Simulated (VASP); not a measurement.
# Mg3Zn (P1) in VASP: further runs

The runs below take Mg3Zn through single point, with PBEsol.

Everything below comes from runs of VASP 6.6.1. Logs are shortened: lines on timing, memory, paths and dates and some standing lists are left out, and cuts for length are marked.

### Step 1. The cell of the first run

The typed cell holds 4 atoms: a = 4.189 Å, b = 4.334 Å, c = 4.304 Å, α = 87.14°, β = 86.61°, γ = 91.17°.

### Step 2. Single point, PBEsol

The input, INCAR:

```
SYSTEM = Mg3Zn
  PREC = Accurate
  ENCUT = 520
  EDIFF = 1E-6
  ISMEAR = -1
  SIGMA = 0.1
  LREAL = .FALSE.
  LASPH = .TRUE.
  NELM = 100
  ALGO = Normal
  ISIF = 2
  LWAVE = .FALSE.
  LCHARG = .FALSE.
  GGA = PS
  NBANDS = 17
```

The input, KPOINTS:

```
Automatic mesh
0
G
  4 4 4
  0 0 0
```

The input, POSCAR:

```
Mg3Zn
1.0
    4.1870000000     -0.0450900000      0.1261500000
   -0.0450900000      4.3328500000      0.1084100000
    0.1261500000      0.1084100000      4.3011000000
Mg Zn
3 1
Direct
    0.4994500000      0.4998300000      0.9967000000
    0.5040700000      0.9975000000      0.4879700000
    0.0024800000      0.4974600000      0.4995000000
    0.9960700000      0.9999500000      0.9980300000
```

Potentials or basis: VASP PAW PBE potentials, release 64 (Mg, Zn).

Run with:

```console
> cat potpaw_PBE.64/Mg/POTCAR potpaw_PBE.64/Zn/POTCAR > POTCAR
> mpirun -np 1 vasp_std > vasp.out
```

OUTCAR:

```text
SYSTEM = Mg3Zn
   PREC = Accurate
   ENCUT = 520
   EDIFF = 1E-6
   ISMEAR = -1
   LREAL = .FALSE.
   LASPH = .TRUE.
   NELM = 100
   ISIF = 2
   GGA = PS

 ion  position               nearest neighbor table
   1  0.499  0.500  0.997-   3 2.91   3 2.91   2 2.96   4 2.97   4 2.99   2 3.00   4 3.03   4 3.05
                             3 3.07   2 3.10   3 3.11   2 3.16
   2  0.504  0.998  0.488-   4 2.86   1 2.96   4 2.97   3 2.98   3 2.98   1 3.00   3 3.04   3 3.05
                             4 3.08   1 3.10   4 3.10   1 3.16
   3  0.002  0.497  0.499-   1 2.91   1 2.91   4 2.96   2 2.98   2 2.98   4 2.99   2 3.04   2 3.05
                             1 3.07   1 3.11   4 3.13   4 3.13
   4  0.996  1.000  0.998-   2 2.86   3 2.96   2 2.97   1 2.97   3 2.99   1 2.99   1 3.03   1 3.05
                             2 3.08   2 3.10   3 3.13   3 3.13

  LATTYP: Found a triclinic cell.
 ALAT       =     4.1891426248
 B/A-ratio  =     1.4535456117
 C/A-ratio  =     1.0274930701
 COS(alpha) =     0.0051724552
 COS(beta)  =     0.0591127826
 COS(gamma) =     0.7024970540

  Lattice vectors:

 A1 = (  -4.1870000000,   0.0450900000,  -0.1261500000)
 A2 = (  -4.2320900000,   4.3779400000,  -0.0177400000)
 A3 = (  -0.1261500000,  -0.1084100000,  -4.3011000000)

Analysis of symmetry for initial positions (statically):
=====================================================================
 Subroutine PRICEL returns:
 Original cell was already a primitive cell.

 Routine SETGRP: Setting up the symmetry group for a
 triclinic supercell.

 Subroutine GETGRP returns: Found  1 space group operations
 (whereof  1 operations were pure point group operations)
 out of a pool of  2 trial point group operations.

The static configuration has the point symmetry C_1 .

Analysis of symmetry for dynamics (positions and initial velocities):
=====================================================================
 Subroutine PRICEL returns:
 Original cell was already a primitive cell.

 Routine SETGRP: Setting up the symmetry group for a
 triclinic supercell.

 Subroutine GETGRP returns: Found  1 space group operations
 (whereof  1 operations were pure point group operations)
 out of a pool of  2 trial point group operations.

The dynamic configuration has the point symmetry C_1 .

 Subroutine INISYM returns: Found  1 space group operations
 (whereof  1 operations are pure point group operations),
 and found     1 'primitive' translations

----------------------------------------------------------------------------------------

                                     Primitive cell

  volume of cell :      77.9009

  direct lattice vectors                    reciprocal lattice vectors
     4.187000000 -0.045090000  0.126150000     0.239076478  0.002665086 -0.007079217
    -0.045090000  4.332850000  0.108410000     0.002665086  0.230970324 -0.005899815
     0.126150000  0.108410000  4.301100000    -0.007079217 -0.005899815  0.232855000

  length of vectors
     4.189142625  4.334440559  4.304315016     0.239196112  0.231061033  0.233037281

  position of ions in fractional coordinates (direct lattice)
     0.499450000  0.499830000  0.996700000
     0.504070000  0.997500000  0.487970000
     0.002480000  0.497460000  0.499500000
     0.996070000  0.999950000  0.998030000

  ion indices of the primitive-cell ions
   primitive index   ion index
                 1           1
                 2           2
                 3           3
                 4           4

----------------------------------------------------------------------------------------

 KPOINTS: Automatic mesh

Automatic generation of k-mesh.
 Grid dimensions read from file:
 generate k-points for:    4    4    4

 Generating k-lattice:

  Cartesian coordinates                     Fractional coordinates (reciprocal lattice)
     0.059769119  0.000666271 -0.001769804     0.250000000 -0.000000000 -0.000000000
     0.000666271  0.057742581 -0.001474954    -0.000000000  0.250000000  0.000000000
    -0.001769804 -0.001474954  0.058213750    -0.000000000  0.000000000  0.250000000

  Length of vectors
     0.059799028  0.057765258  0.058259320

  Shift w.r.t. Gamma in fractional coordinates (k-lattice)
     0.000000000  0.000000000  0.000000000

 Subroutine IBZKPT returns following result:
 ===========================================

 Found     36 irreducible k-points:

 Following reciprocal coordinates:
            Coordinates               Weight
  0.000000  0.000000  0.000000      1.000000
  0.250000 -0.000000 -0.000000      2.000000
  0.500000 -0.000000 -0.000000      1.000000
 -0.000000  0.250000  0.000000      2.000000
  0.250000  0.250000 -0.000000      2.000000
  0.500000  0.250000 -0.000000      2.000000
[... 16 lines left out ...]
  0.000000 -0.250000  0.250000      2.000000
  0.250000 -0.250000  0.250000      2.000000
 [... further k-points ...]
   k-points           NKPTS =     36   k-points in BZ     NKDIM =     36   number of bands    NBANDS=     17
   number of dos      NEDOS =    301   number of ions     NIONS =      4
   total plane-waves  NPLWV =  32768
   dimension x,y,z NGX =    32 NGY =   32 NGZ =   32
   dimension x,y,z NGXF=    64 NGYF=   64 NGZF=   64
   ions per type =               3   1
   NGX,Y,Z   is equivalent  to a cutoff of  12.70, 12.27, 12.36 a.u.
   NGXF,Y,Z  is equivalent  to a cutoff of  25.40, 24.55, 24.72 a.u.
 SYSTEM =  Mg3Zn
   PREC   = accura    normal or accurate (medium, high low for compatibility)
   ISTART =      0    job   : 0-new  1-cont  2-samecut
   ICHARG =      2    charge: 1-file 2-atom 10-const
   ISPIN  =      1    spin polarized calculation?
   LNONCOLLINEAR =      F non collinear calculations
   LSORBIT =      F    spin-orbit coupling
   LASPH  =      T    aspherical Exc in radial PAW
   ENCUT  =  520.0 eV  38.22 Ry    6.18 a.u.   7.79  8.06  8.00*2*pi/ulx,y,z
   NELM   =    100;   NELMIN=  2; NELMDL= -5     # of ELM steps
   EDIFF  = 0.1E-05   stopping-criterion for ELM
   LREAL  =      F    real-space projection
   EDIFFG = 0.1E-04   stopping-criterion for IOM
   NSW    =      0    number of steps for IOM
   IBRION =     -1    ionic relax: 0-MD 1-quasi-New 2-CG
   NFREE  =      0    steps in history (QN), initial steepest desc. (CG)
   ISIF   =      2    stress and relaxation
   ISYM   =      2    0-nonsym 1-usesym 2-fastsym
   POTIM  = 0.5000    time-step for ionic-motion
   TEBEG  =    0.0;   TEEND  =   0.0 temperature during run
   PSTRESS=    0.0 pullay stress
   NELECT =      18.0000    total number of electrons
   NUPDOWN=      -1.0000    fix difference up-down
   EMIN   =  10.00;   EMAX   =-10.00  energy-range for DOS
   EFERMI =   0.00;   METHOD = LEGACY
   ISMEAR =    -1;   SIGMA  =   0.10  broadening in eV -4-tet -1-fermi 0-gaus
   EFERMI_NEDOS =   21; number of points for ismear=-14 and -15
   IALGO  =     38    algorithm
   IMIX   =      4    mixing-type and parameters
     AMIX     =   0.40;   BMIX     =  1.00
     AMIX_MAG =   1.60;   BMIX_MAG =  1.00
  volume/ion in A,a.u.               =      19.48       131.43
  Fermi-wavevector in a.u.,A,eV,Ry     =   1.004581  1.898382 13.730763  1.009183
  Thomas-Fermi vector in A             =   2.137206
   LORBIT       =      0    0 simple, 1 ext, 2 COOP (PROOUT), +10 PAW based schemes
   GGA     = PS    functional components
   LHFCALC =     F    Hartree Fock is set to
   AEXX    =    0.0000 exact exchange contribution
   IVDW    =     0    specifies the selected vdW correction
   LEPSILON=     F    determine dielectric tensor
   LRPA    =     F    only Hartree local field effects (RPA)
 non-spin polarized calculation
  energy-cutoff  :      520.00
  volume of cell :       77.90
 maximum number of plane-waves:      2110
   NGX = 15   NGY = 17   NGZ = 15

 number of electron      18.0000014 magnetization

 Free energy of the ion-electron system (eV)
  ---------------------------------------------------
  ext. energy  EPLUGINS =         0.00000000
  ---------------------------------------------------
  free energy    TOTEN  =        -6.83159417 eV

  energy without entropy =       -6.78657768  energy(sigma->0) =       -6.80908593

 E-fermi :   3.0608     XC(G=0):  -9.4052

 val. band max:        3.0497664065   @ k =   0.2500  -0.0000  -0.0000
 cond. band min:       3.1587423898   @ k =   0.2500   0.2500   0.5000
 fundamental gap:      0.1089759832
 Fermi energy:         3.0607656541

 k-point     1 :       0.0000    0.0000    0.0000
  band No.  band energies     occupation
      1      -4.9776      2.00000
      2      -4.2192      2.00000
      3      -4.2133      2.00000
      4      -4.1514      2.00000
      5      -4.1490      2.00000
      6      -4.1403      2.00000
[... 9 lines left out ...]
     16      10.2317      0.00000
     17      10.3362      0.00000

 k-point     2 :       0.2500   -0.0000   -0.0000
  band No.  band energies     occupation
      1      -4.4635      2.00000
      2      -4.2067      2.00000
      3      -4.1796      2.00000
      4      -4.1658      2.00000
      5      -4.1547      2.00000
      6      -4.1390      2.00000
[... 9 lines left out ...]
     16       9.4226      0.00000
     17      10.0264      0.00000

 k-point     3 :       0.5000   -0.0000   -0.0000
  band No.  band energies     occupation
      1      -4.2069      2.00000
      2      -4.2011      2.00000
      3      -4.1836      2.00000
      4      -4.1812      2.00000
      5      -4.1365      2.00000
      6      -3.0266      2.00000
[... 9 lines left out ...]
     16      10.9250      0.00000
     17      11.3730      0.00000

 k-point     4 :      -0.0000    0.2500    0.0000
  band No.  band energies     occupation
      1      -4.4983      2.00000
      2      -4.2128      2.00000
      3      -4.1743      2.00000
      4      -4.1604      2.00000
      5      -4.1519      2.00000
      6      -4.1475      2.00000
[... 9 lines left out ...]
     16       9.3779      0.00000
     17      10.3867      0.00000

 k-point     5 :       0.2500    0.2500   -0.0000
  band No.  band energies     occupation
      1      -4.2299      2.00000
      2      -4.1977      2.00000
      3      -4.1786      2.00000
      4      -4.1591      2.00000
      5      -4.1477      2.00000
      6      -3.8752      2.00000
[... 9 lines left out ...]
     16       9.1704      0.00000
     17       9.7746      0.00000

 k-point     6 :       0.5000    0.2500   -0.0000
  band No.  band energies     occupation
      1      -4.2306      2.00000
      2      -4.1944      2.00000
      3      -4.1871      2.00000
      4      -4.1539      2.00000
      5      -4.1327      2.00000
      6      -2.5971      2.00000
[... 9 lines left out ...]
     16       9.3598      0.00000
     17       9.9491      0.00000
[... 281 lines left out ...]
 k-point    21 :       0.5000    0.5000    0.2500
  band No.  band energies     occupation
      1      -4.2519      2.00000
      2      -4.2161      2.00000
      3      -4.1947      2.00000
      4      -4.1397      2.00000
      5      -4.0929      2.00000
      6      -1.1459      2.00000
[... 9 lines left out ...]
     16      11.5725      0.00000
     17      12.6947      0.00000

 k-point    22 :      -0.2500    0.5000    0.2500
  band No.  band energies     occupation
      1      -4.2255      2.00000
      2      -4.1987      2.00000
      3      -4.1870      2.00000
      4      -4.1566      2.00000
      5      -4.1264      2.00000
      6      -2.2154      2.00000
[... 9 lines left out ...]
     16      10.9334      0.00000
     17      11.6663      0.00000

 k-point    23 :       0.0000   -0.2500    0.2500
  band No.  band energies     occupation
      1      -4.2319      2.00000
      2      -4.1899      2.00000
      3      -4.1763      2.00000
      4      -4.1594      2.00000
      5      -4.1511      2.00000
      6      -3.8807      2.00000
[... 9 lines left out ...]
     16       9.2625      0.00000
     17       9.7992      0.00000

 k-point    24 :       0.2500   -0.2500    0.2500
  band No.  band energies     occupation
      1      -4.2230      2.00000
      2      -4.1944      2.00000
      3      -4.1765      2.00000
      4      -4.1582      2.00000
      5      -4.1490      2.00000
      6      -3.4442      2.00000
[... 9 lines left out ...]
     16       9.2180      0.00000
     17      10.9198      0.00000

 [... further k-points ...]

------------------------ aborting loop because EDIFF is reached ----------------------------------------

  FORCE on cell =-STRESS in cart. coord.  units (eV):
  Direction    XX          YY          ZZ          XY          YZ          ZX
  --------------------------------------------------------------------------------------
  -------------------------------------------------------------------------------------
  Total        0.4361807      0.3544172      0.4280488      0.4944286     -0.9453021     -1.2173633
  in kB        8.9708727      7.2892533      8.8036245     10.1688492    -19.4419055    -25.0373530
  external PRESSURE =       8.3545835 kB  Pullay stress =       0.0000000 kB

 VOLUME and BASIS-vectors are now :
 -----------------------------------------------------------------------------
  energy-cutoff  :      520.00
  volume of cell :       77.90
      direct lattice vectors                 reciprocal lattice vectors
     4.187000000 -0.045090000  0.126150000     0.239076478  0.002665086 -0.007079217
    -0.045090000  4.332850000  0.108410000     0.002665086  0.230970324 -0.005899815
     0.126150000  0.108410000  4.301100000    -0.007079217 -0.005899815  0.232855000

 POSITION                                       TOTAL-FORCE (eV/Angst)
 -----------------------------------------------------------------------------------
      2.19439      2.25122      4.40410         0.006704     -0.001494     -0.050358
      2.12712      4.35219      2.27054        -0.063798      0.007855      0.131487
      0.05097      2.20946      2.20264        -0.021104      0.005672     -0.021356
      4.25136      4.39592      4.52669         0.078198     -0.012033     -0.059773
 -----------------------------------------------------------------------------------
    total drift:                               -0.000766     -0.000162      0.001229

  FREE ENERGIE OF THE ION-ELECTRON SYSTEM (eV)
  ---------------------------------------------------
  free  energy   TOTEN  =        -6.8315941714 eV

  energy  without entropy=       -6.7865776820  energy(sigma->0) =       -6.80908593
```

Wall time 27 s (1 thread of Intel Xeon 6975P-C, shared host); peak memory 0.2 GiB.

Results:

* Free energy: -6.8316 eV
* Pressure: 0.8 GPa
* Largest force: 0.146 eV/Å
* Band gap on the k mesh: zero (band 9 reaches 4.57 eV, above the bottom of band 10 at 1.40 eV)

Forces in eV/Å, atoms in the order of the input:
```
Mg   0.007 -0.001 -0.050
Mg  -0.064  0.008  0.131
Mg  -0.021  0.006 -0.021
Zn   0.078 -0.012 -0.060
```

Caveat: the k points lie up to 0.38 Å⁻¹ apart; the PAW data sets were made with another functional, which shifts forces and pressure a little.

### Step 3. Single point, PBEsol

INCAR, as its differences from that of step 2:

```diff
@@ -3,3 +3,3 @@
   ENCUT = 520
-  EDIFF = 1E-6
+  EDIFF = 1E-7
   ISMEAR = -1
```

KPOINTS is that of step 2.

POSCAR, as its differences from that of step 2:

```diff
@@ -9,3 +9,3 @@
     0.4994500000      0.4998300000      0.9967000000
-    0.5040700000      0.9975000000      0.4879700000
+    0.5040833254      0.9986548516      0.4879405009
     0.0024800000      0.4974600000      0.4995000000
```

Potentials or basis: VASP PAW PBE potentials, release 64 (Mg, Zn).

Run with:

```console
> cat potpaw_PBE.64/Mg/POTCAR potpaw_PBE.64/Zn/POTCAR > POTCAR
> mpirun -np 1 vasp_std > vasp.out
```

It took 24 s on 1 thread of Intel Xeon 6975P-C, shared host; peak memory 0.2 GiB.

The run converged. Its results:

* Free energy: -6.8316 eV
* Pressure: 0.8 GPa
* Largest force: 0.150 eV/Å
* Band gap on the k mesh: zero (band 9 reaches 4.57 eV, above the bottom of band 10 at 1.40 eV)

Forces on the atoms (eV/Å):
```
Mg   0.007  0.010 -0.053
Mg  -0.065 -0.017  0.134
Mg  -0.020  0.018 -0.021
Zn   0.078 -0.011 -0.060
```

Stress tensor (GPa, compression positive):
```
 0.89  1.02 -2.50
 1.02  0.73 -1.95
-2.50 -1.95  0.88
```

Levels at points of the mesh, in eV from the Fermi level:
```csv
k point,band 7,band 8,band 9,band 10,band 11,band 12
"(0.00, 0.00, 0.00)",-0.60,-0.49,-0.34,-0.10,1.51,1.90
"(0.50, 0.00, 0.00)",-5.55,1.02,1.22,1.70,1.78,1.86
"(0.00, 0.50, 0.00)",-5.70,1.01,1.51,1.64,1.89,2.18
"(0.50, 0.50, 0.00)",-3.72,-3.54,-3.34,2.59,3.13,3.50
"(0.00, 0.00, 0.50)",-5.66,0.95,1.39,1.57,1.89,2.04
"(0.50, 0.00, 0.50)",-3.82,-3.37,-3.26,2.55,3.18,3.61
"(0.00, 0.50, 0.50)",-3.92,-3.54,-3.42,2.88,3.48,3.99
"(0.50, 0.50, 0.50)",-2.31,-2.16,-2.10,-1.66,-1.15,-0.91
```

Caveat: the k points lie up to 0.38 Å⁻¹ apart; the PAW data sets were made with another functional, which shifts forces and pressure a little.

### Step 4. Single point, PBEsol

The input, INCAR:

```
PREC = Accurate
ENCUT = 520
EDIFF = 1E-6
ISMEAR = -1
SIGMA = 0.1
LREAL = F
LASPH = T
NELM = 100
ALGO = Normal
ISIF = 2
LWAVE = F
LCHARG = T
GGA = PS
LELF = T
LVHAR = T
NBANDS = 17
```

The input, KPOINTS:

```
Automatic mesh
0
Gamma
  4 4 4
```

POSCAR, as its differences from that of step 3:

```diff
@@ -9,3 +9,3 @@
     0.4994500000      0.4998300000      0.9967000000
-    0.5040833254      0.9986548516      0.4879405009
+    0.5040566746      0.9963451484      0.4879994991
     0.0024800000      0.4974600000      0.4995000000
```

Run with:

```console
> cat potpaw_PBE.64/Mg/POTCAR potpaw_PBE.64/Zn/POTCAR > POTCAR
> mpirun -np 1 vasp_std > vasp.out
```

Wall time 26 s (1 thread of Intel Xeon 6975P-C, shared host); peak memory 0.2 GiB.

It converged, with:

```yaml
Free_energy: -6.8315 eV
Pressure: 0.8 GPa
Largest_force: 0.147 eV/Å
Band_gap_on_the_k_mesh: zero (band 9 reaches 4.57 eV, above the bottom of band 10 at 1.40 eV)
```

Forces in eV/Å, atoms in the order of the input:
```
Mg   0.007 -0.013 -0.047
Mg  -0.063  0.033  0.129
Mg  -0.022 -0.007 -0.021
Zn   0.078 -0.013 -0.060
```

Stress tensor (GPa, compression positive):
```
 0.90  1.02 -2.50
 1.02  0.73 -1.94
-2.50 -1.94  0.88
```

Levels at points of the mesh, in eV from the Fermi level:
```tsv
k point	band 5	band 6	band 7	band 8	band 9	band 10	band 11	band 12	band 13	band 14
(0.00, 0.00, 0.00)	-7.21	-7.20	-0.60	-0.49	-0.34	-0.10	1.51	1.90	6.34	6.75
(0.50, 0.00, 0.00)	-7.20	-6.09	-5.55	1.02	1.22	1.69	1.79	1.85	2.78	3.14
(0.00, 0.50, 0.00)	-7.21	-6.22	-5.70	1.01	1.51	1.64	1.89	2.18	2.92	3.30
(0.50, 0.50, 0.00)	-7.15	-4.63	-3.72	-3.54	-3.34	2.59	3.13	3.50	3.94	4.73
(0.00, 0.00, 0.50)	-7.20	-6.19	-5.66	0.95	1.39	1.57	1.89	2.04	2.81	3.51
(0.50, 0.00, 0.50)	-7.16	-4.64	-3.82	-3.37	-3.26	2.55	3.18	3.61	3.86	4.50
(0.00, 0.50, 0.50)	-7.16	-4.76	-3.92	-3.54	-3.42	2.88	3.48	3.99	4.15	5.05
(0.50, 0.50, 0.50)	-7.15	-3.26	-2.31	-2.16	-2.10	-1.66	-1.15	-0.91	-0.28	11.65
```

Caveat: the k points lie up to 0.38 Å⁻¹ apart; the PAW data sets were made with another functional, which shifts forces and pressure a little.

[end of part 1 of 2]
